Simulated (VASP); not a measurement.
## CeSiPt3: energy above the lowest point against volume scale, fitted and tested on a withheld row

System: CeSiPt3, 1 Ce, 1 Si and 3 Pt in the cell, space group P4mm. From the study “CeSiPt3 with PBEsol + D3(BJ) + U: from relaxation to properties”.

Method: PBEsol with D3(BJ), DFT+U (Ce f 7 eV), zero-moment start; plane waves and PAW (Ce, Si, Pt) (VASP 6.6.1). Settings shared by all rows: PAW datasets (Ce, Si, Pt), PAW release PBE 64, 5×5×4 k-mesh, ENCUT 400 eV, ISMEAR 1, SIGMA 0.2 eV. At PBEsol + D3(BJ) + U the magnetic starts gave no state below the non-magnetic one; other levels were not tested for magnetism. Spin-orbit coupling is left out, and with elements this heavy it would split and shift bands near the Fermi level. The k-sampling is coarse for a metal, so the Fermi level, pressures and the shape of the cell carry errors. Modes at Γ alone can't show that the crystal is stable at other wave vectors. No search among competing phases was made, and a listed structure need not be the one stable at ambient conditions. All values are for a static lattice at zero temperature.

Results; the value marked ? is withheld:

| volume scale | energy above the lowest point (meV/atom) |
| --- | --- |
| 0.94 | 48.33 |
| 0.96 | ? |
| 0.98 | 5.31 |
| 1 | 0.00 |
| 1.02 | 3.90 |
| 1.04 | 15.93 |
| 1.06 | 35.23 |

Q: Fit the rows given and predict the energy above the lowest point at volume scale = 0.96.

**Law.** Energy against volume follows the Birch–Murnaghan form, which is a polynomial in the Eulerian strain: third order, a cubic in t = (V/1)^(−2/3) − 1. In symbols, E = c0 + c1 t + c2 t² + c3 t³, with energy above the lowest point in meV/atom.

**Fit.** Least squares on 6 rows gives c0 = 0.0030606, c1 = 39.5346, c2 = 25781.1 and c3 = 12575.

| volume scale | t | computed | fit | computed − fit |
| --- | --- | --- | --- | --- |
| 0.94 | 0.042113 | 48.33 | 48.330 | 0.000 |
| 0.98 | 0.01356 | 5.31 | 5.311 | -0.001 |
| 1 | 0 | 0.00 | 0.003 | -0.003 |
| 1.02 | -0.013115 | 3.90 | 3.891 | 0.009 |
| 1.04 | -0.025808 | 15.93 | 15.939 | -0.009 |
| 1.06 | -0.038101 | 35.23 | 35.227 | 0.003 |

The slope vanishes at t = -7.67e-4, so the minimum lies at V = 1 × (1 + t)^(−3/2) = 1.001.

Shape and fractional positions are held, so this modulus can lie above that of a cell free to relax.

**Prediction.** At volume scale = 0.96, t = 0.027588, so the law predicts 20.980 meV/atom. The computed value is 20.98 meV/atom, within one unit of its last digit of the prediction. The row lies between fitted rows, so this is an interpolation. The miss is of the size of the rounding of the printed values.

Wall times in the study that this comes from, which may hold more runs than are used here (VASP, SCF, PBEsol+U+D3(BJ), spin-polarised, CeSiPt3, 5 atoms, k-mesh 5×5×4, cutoff 400 eV): 7 runs, 16 to 24 s each, on 8 MPI ranks of Intel Xeon 6975P-C (Granite Rapids), shared host.

[Hosts, paths, dates, database ids (printed as entryN), source tags and the programs' standing remarks are cut or masked in the printed files.]

[A measured line is paired with the nearest computed mode of its activity, which favours agreement.]

[In band tables of VASP the shares of atoms and orbitals are scaled to a sum of 1 inside the atoms' spheres.]
